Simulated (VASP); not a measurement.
# TiRh (Pm-3m) in VASP: single point with PBEsol

Aim: the single point of TiRh with PBEsol.

Program: VASP 6.6.1. These are calculated values, not measurements. Logs are shortened: lines on timing, memory, paths and dates and some standing lists are left out, and cuts for length are marked.

## (1) The cell of the first run

It takes space group Pm-3m (No. 221, cubic). Conventional cell: a = 3.115 Å, b = 3.115 Å, c = 3.115 Å, α = 90.00°, β = 90.00°, γ = 90.00°. Within 3.6 Å of Ti (site symmetry m-3m) lie 8 Rh at 2.70 Å and 6 Ti at 3.12 Å. Within 3.6 Å of Rh (site symmetry m-3m) lie 8 Ti at 2.70 Å and 6 Rh at 3.12 Å.

## (2) Single point, PBEsol

Contents of POSCAR:

```
TiRh
1.0
    3.1152020000      0.0000000000      0.0000000000
    0.0000000000      3.1152020000      0.0000000000
    0.0000000000      0.0000000000      3.1152020000
Ti Rh
1 1
Direct
    0.5000000000      0.5000000000      0.5000000000
    0.0000000000      0.0000000000      0.0000000000
```

Contents of INCAR.step1:

```
ALGO     = Normal         # electronic algorithm
EDIFF    = 1E-6           # SCF threshold, eV
ENCUT    = 400            # plane-wave cutoff, eV
GGA      = PS             # functional
GGA_COMPAT= F            
ISIF     = 2              # what is computed and relaxed
ISMEAR   = 0              # smearing method
LASPH    = T              # aspherical terms in the spheres
LCHARG   = T              # write CHGCAR
LMAXMIX  = 4              # l up to which the mixer works
LORBIT   = 11             # projections on sites
LREAL    = F              # projectors in reciprocal space
LWAVE    = F              # write WAVECAR
NBANDS   = 20             # bands
NEDOS    = 2001           # points of the DOS
NELM     = 120            # most SCF steps
PREC     = Accurate       # precision mode
SIGMA    = 0.05           # smearing width, eV
```

Contents of KPOINTS.step1:

```
k-points
0
Gamma
  12 12 12
```

Contents of INCAR.step2:

```
ALGO     = Normal         # electronic algorithm
EDIFF    = 1E-6           # SCF threshold, eV
ENCUT    = 400            # plane-wave cutoff, eV
GGA      = PS             # functional
GGA_COMPAT= F            
ICHARG   = 11             # starting density
ISIF     = 2              # what is computed and relaxed
ISMEAR   = -5             # smearing method
LASPH    = T              # aspherical terms in the spheres
LCHARG   = F              # write CHGCAR
LMAXMIX  = 4              # l up to which the mixer works
LORBIT   = 11             # projections on sites
LREAL    = F              # projectors in reciprocal space
LWAVE    = F              # write WAVECAR
NEDOS    = 2001           # points of the DOS
NELM     = 120            # most SCF steps
PREC     = Accurate       # precision mode
SIGMA    = 0.05           # smearing width, eV
```

Contents of KPOINTS.step2:

```
k-points
0
Gamma
  18 18 18
```

Potentials or basis: VASP PAW PBE potentials, release 64 (Ti_sv, Rh_pv).

Started as:

```console
> cat potpaw_PBE.64/Ti_sv/POTCAR potpaw_PBE.64/Rh_pv/POTCAR > POTCAR
> cp INCAR.step1 INCAR
> cp KPOINTS.step1 KPOINTS
> mpirun -np 1 vasp_std > vasp.out
> cp INCAR.step2 INCAR
> cp KPOINTS.step2 KPOINTS
> mpirun -np 1 vasp_std > vasp.out
```

OUTCAR:

```text
EDIFF = 1E-6
   ENCUT = 400
   GGA = PS
   ICHARG = 11
   ISIF = 2
   ISMEAR = -5
   LASPH = T
   LORBIT = 11
   LREAL = F
   NELM = 120
   PREC = Accurate

 ion  position               nearest neighbor table
   1  0.500  0.500  0.500-   2 2.70   2 2.70   2 2.70   2 2.70   2 2.70   2 2.70   2 2.70   2 2.70

   2  0.000  0.000  0.000-   1 2.70   1 2.70   1 2.70   1 2.70   1 2.70   1 2.70   1 2.70   1 2.70

  LATTYP: Found a simple cubic cell.
 ALAT       =     3.1152020000

  Lattice vectors:

 A1 = (   3.1152020000,   0.0000000000,   0.0000000000)
 A2 = (   0.0000000000,   3.1152020000,   0.0000000000)
 A3 = (   0.0000000000,   0.0000000000,   3.1152020000)

Analysis of symmetry for initial positions (statically):
=====================================================================
 Subroutine PRICEL returns:
 Original cell was already a primitive cell.

 Routine SETGRP: Setting up the symmetry group for a
 simple cubic supercell.

 Subroutine GETGRP returns: Found 48 space group operations
 (whereof 48 operations were pure point group operations)
 out of a pool of 48 trial point group operations.

The static configuration has the point symmetry O_h .

Analysis of symmetry for dynamics (positions and initial velocities):
=====================================================================
 Subroutine PRICEL returns:
 Original cell was already a primitive cell.

 Routine SETGRP: Setting up the symmetry group for a
 simple cubic supercell.

 Subroutine GETGRP returns: Found 48 space group operations
 (whereof 48 operations were pure point group operations)
 out of a pool of 48 trial point group operations.

The dynamic configuration has the point symmetry O_h .

 Subroutine INISYM returns: Found 48 space group operations
 (whereof 48 operations are pure point group operations),
 and found     1 'primitive' translations

----------------------------------------------------------------------------------------

                                     Primitive cell

  volume of cell :      30.2314

  direct lattice vectors                    reciprocal lattice vectors
     3.115202000  0.000000000  0.000000000     0.321006471  0.000000000  0.000000000
     0.000000000  3.115202000  0.000000000     0.000000000  0.321006471  0.000000000
     0.000000000  0.000000000  3.115202000     0.000000000  0.000000000  0.321006471

  length of vectors
     3.115202000  3.115202000  3.115202000     0.321006471  0.321006471  0.321006471

  position of ions in fractional coordinates (direct lattice)
     0.500000000  0.500000000  0.500000000
     0.000000000  0.000000000  0.000000000

  ion indices of the primitive-cell ions
   primitive index   ion index
                 1           1
                 2           2

----------------------------------------------------------------------------------------

 KPOINTS: k-points

Automatic generation of k-mesh.
 Grid dimensions read from file:
 generate k-points for:   18   18   18

 Generating k-lattice:

  Cartesian coordinates                     Fractional coordinates (reciprocal lattice)
     0.017833693  0.000000000  0.000000000     0.055555556  0.000000000  0.000000000
     0.000000000  0.017833693  0.000000000     0.000000000  0.055555556  0.000000000
     0.000000000  0.000000000  0.017833693     0.000000000  0.000000000  0.055555556

  Length of vectors
     0.017833693  0.017833693  0.017833693

  Shift w.r.t. Gamma in fractional coordinates (k-lattice)
     0.000000000  0.000000000  0.000000000

 TETIRR: Found   2900 inequivalent tetrahedra from    34992

 Subroutine IBZKPT returns following result:
 ===========================================

 Found    220 irreducible k-points:

 Following reciprocal coordinates:
            Coordinates               Weight
  0.000000  0.000000  0.000000      1.000000
  0.055556  0.000000  0.000000      6.000000
  0.111111  0.000000  0.000000      6.000000
  0.166667  0.000000  0.000000      6.000000
  0.222222  0.000000  0.000000      6.000000
  0.277778  0.000000  0.000000      6.000000
[... 16 lines left out ...]
  0.277778  0.111111  0.000000     24.000000
  0.333333  0.111111  0.000000     24.000000
 [... further k-points ...]
   k-points           NKPTS =    220   k-points in BZ     NKDIM =    220   number of bands    NBANDS=     17
   number of dos      NEDOS =   2001   number of ions     NIONS =      2
   total plane-waves  NPLWV =   8000
   dimension x,y,z NGX =    20 NGY =   20 NGZ =   20
   dimension x,y,z NGXF=    40 NGYF=   40 NGZF=   40
   ions per type =               1   1
   NGX,Y,Z   is equivalent  to a cutoff of  10.67, 10.67, 10.67 a.u.
   NGXF,Y,Z  is equivalent  to a cutoff of  21.35, 21.35, 21.35 a.u.
 SYSTEM =  unknown system
   PREC   = accura    normal or accurate (medium, high low for compatibility)
   ISTART =      0    job   : 0-new  1-cont  2-samecut
   ICHARG =     11    charge: 1-file 2-atom 10-const
   ISPIN  =      1    spin polarized calculation?
   LNONCOLLINEAR =      F non collinear calculations
   LSORBIT =      F    spin-orbit coupling
   LASPH  =      T    aspherical Exc in radial PAW
   ENCUT  =  400.0 eV  29.40 Ry    5.42 a.u.   5.08  5.08  5.08*2*pi/ulx,y,z
   NELM   =    120;   NELMIN=  2; NELMDL=  0     # of ELM steps
   EDIFF  = 0.1E-05   stopping-criterion for ELM
   LREAL  =      F    real-space projection
   EDIFFG = 0.1E-04   stopping-criterion for IOM
   NSW    =      0    number of steps for IOM
   IBRION =     -1    ionic relax: 0-MD 1-quasi-New 2-CG
   NFREE  =      0    steps in history (QN), initial steepest desc. (CG)
   ISIF   =      2    stress and relaxation
   ISYM   =      2    0-nonsym 1-usesym 2-fastsym
   POTIM  = 0.5000    time-step for ionic-motion
   TEBEG  =    0.0;   TEEND  =   0.0 temperature during run
   PSTRESS=    0.0 pullay stress
   NELECT =      27.0000    total number of electrons
   NUPDOWN=      -1.0000    fix difference up-down
   EMIN   =  10.00;   EMAX   =-10.00  energy-range for DOS
   EFERMI =   0.00;   METHOD = LEGACY
   ISMEAR =    -5;   SIGMA  =   0.05  broadening in eV -4-tet -1-fermi 0-gaus
   EFERMI_NEDOS =   21; number of points for ismear=-14 and -15
   IALGO  =     38    algorithm
   IMIX   =      4    mixing-type and parameters
     AMIX     =   0.40;   BMIX     =  1.00
     AMIX_MAG =   1.60;   BMIX_MAG =  1.00
  volume/ion in A,a.u.               =      15.12       102.01
  Fermi-wavevector in a.u.,A,eV,Ry     =   1.576558  2.979262 33.817746  2.485534
  Thomas-Fermi vector in A             =   2.677373
   LORBIT       =     11    0 simple, 1 ext, 2 COOP (PROOUT), +10 PAW based schemes
   GGA     = PS    functional components
   LHFCALC =     F    Hartree Fock is set to
   AEXX    =    0.0000 exact exchange contribution
   IVDW    =     0    specifies the selected vdW correction
   LEPSILON=     F    determine dielectric tensor
   LRPA    =     F    only Hartree local field effects (RPA)
 non-spin polarized calculation
 Fermi weights with tetrahedron method with Bloechl corrections
  energy-cutoff  :      400.00
  volume of cell :       30.23
 maximum number of plane-waves:       564

 number of electron      27.0000036 magnetization

 Free energy of the ion-electron system (eV)
  ---------------------------------------------------
  ext. energy  EPLUGINS =         0.00000000
  ---------------------------------------------------
  free energy    TOTEN  =       -17.87961364 eV

  energy without entropy =      -17.87961364  energy(sigma->0) =      -17.87961364

 E-fermi :  10.5530     XC(G=0): -12.9688

 val. band max:       10.5902817264   @ k =   0.4444   0.4444   0.1667
 cond. band min:      10.4977221444   @ k =   0.5000   0.3889   0.0000
 fundamental gap:     -0.0925595819
 Fermi energy:        10.5529717263

 k-point     1 :       0.0000    0.0000    0.0000
  band No.  band energies     occupation
      1     -46.8529      2.00000
      2     -36.1784      2.00000
      3     -36.1784      2.00000
      4     -36.1784      2.00000
      5     -23.0918      2.00000
      6     -23.0918      2.00000
[... 9 lines left out ...]
     16      12.9479      0.00000
     17      12.9479      0.00000

 k-point     2 :       0.0556    0.0000    0.0000
  band No.  band energies     occupation
      1     -46.8530      2.00000
      2     -36.1815      2.00000
      3     -36.1784      2.00000
      4     -36.1784      2.00000
      5     -23.0982      2.00000
      6     -23.0917      2.00000
[... 9 lines left out ...]
     16      12.8513      0.00000
     17      12.8698      0.00000

 k-point     3 :       0.1111    0.0000    0.0000
  band No.  band energies     occupation
      1     -46.8519      2.00000
      2     -36.1880      2.00000
      3     -36.1779      2.00000
      4     -36.1779      2.00000
      5     -23.1164      2.00000
      6     -23.0912      2.00000
[... 9 lines left out ...]
     16      12.5949      0.00000
     17      12.6010      0.00000

 k-point     4 :       0.1667    0.0000    0.0000
  band No.  band energies     occupation
      1     -46.8499      2.00000
      2     -36.1984      2.00000
      3     -36.1766      2.00000
      4     -36.1766      2.00000
      5     -23.1441      2.00000
      6     -23.0906      2.00000
[... 9 lines left out ...]
     16      12.2474      0.00000
     17      12.2491      0.00000
[... 343 lines left out ...]
      1     -46.8453      2.00000
      2     -36.2106      2.00000
      3     -36.1846      2.00000
      4     -36.1740      2.00000
      5     -23.1760      2.00000
      6     -23.1117      2.00000
[... 9 lines left out ...]
     16      11.6127      0.00000
     17      11.6160      0.00000

 k-point    23 :       0.2778    0.1111    0.0000
  band No.  band energies     occupation
      1     -46.8425      2.00000
      2     -36.2240      2.00000
      3     -36.1832      2.00000
      4     -36.1723      2.00000
      5     -23.2109      2.00000
      6     -23.1102      2.00000
[... 9 lines left out ...]
     16      11.4129      0.00000
     17      11.5615      0.00000

 k-point    24 :       0.3333    0.1111    0.0000
  band No.  band energies     occupation
      1     -46.8400      2.00000
      2     -36.2368      2.00000
      3     -36.1820      2.00000
      4     -36.1708      2.00000
      5     -23.2435      2.00000
      6     -23.1087      2.00000
[... 9 lines left out ...]
     16      11.2899      0.00000
     17      11.5902      0.00000

 [... further k-points ...]
[... 5 lines left out ...]
  --------------------------------------------------------------------------------------
  -------------------------------------------------------------------------------------
  Total       -1.6046104     -1.6046104     -1.6046104      0.0000000      0.0000000      0.0000000
  in kB      -85.0396639    -85.0396639    -85.0396639      0.0000000      0.0000000      0.0000000
  external PRESSURE =     -85.0396639 kB  Pullay stress =       0.0000000 kB

 VOLUME and BASIS-vectors are now :
 -----------------------------------------------------------------------------
  energy-cutoff  :      400.00
  volume of cell :       30.23
      direct lattice vectors                 reciprocal lattice vectors
     3.115202000  0.000000000  0.000000000     0.321006471  0.000000000  0.000000000
     0.000000000  3.115202000  0.000000000     0.000000000  0.321006471  0.000000000
     0.000000000  0.000000000  3.115202000     0.000000000  0.000000000  0.321006471

 POSITION                                       TOTAL-FORCE (eV/Angst)
 -----------------------------------------------------------------------------------
      1.55760      1.55760      1.55760         0.000000      0.000000      0.000000
      0.00000      0.00000      0.00000         0.000000      0.000000      0.000000
 -----------------------------------------------------------------------------------
    total drift:                                0.000000      0.000000      0.000000

  FREE ENERGIE OF THE ION-ELECTRON SYSTEM (eV)
  ---------------------------------------------------
  free  energy   TOTEN  =       -17.8796136376 eV

  energy  without entropy=      -17.8796136376  energy(sigma->0) =      -17.87961364

 total charge

# of ion       s       p       d       tot
------------------------------------------
    1        2.234   6.166   1.812  10.211
    2        0.437   6.259   7.167  13.863
--------------------------------------------------
tot          2.670  12.424   8.979  24.074
```

Run time: 33 s. Hardware: 1 thread of AMD EPYC 9R45 (Zen 5), shared host; peak memory 0.16 GiB.

What came out:

```
Valence electrons inside the program's atomic spheres : Ti 10.21; Rh 13.86
```

Levels at points of the mesh, in eV from the Fermi level:
```
           k point  band 11  band 12  band 13  band 14  band 15  band 16
(0.00, 0.00, 0.00)    -2.35    -2.35    -2.35     0.74     0.74     2.39
(0.50, 0.00, 0.00)    -2.64    -2.64    -1.70    -1.15     0.24     0.24
(0.50, 0.50, 0.00)    -3.62    -0.85    -0.09     0.63     0.63     1.13
(0.50, 0.50, 0.50)    -1.83    -1.83    -1.83    -0.79    -0.79     2.34
```

Caveat: the PAW data sets were made with another functional, which shifts forces and pressure a little; tetrahedron occupations give inexact forces and stress in metals.
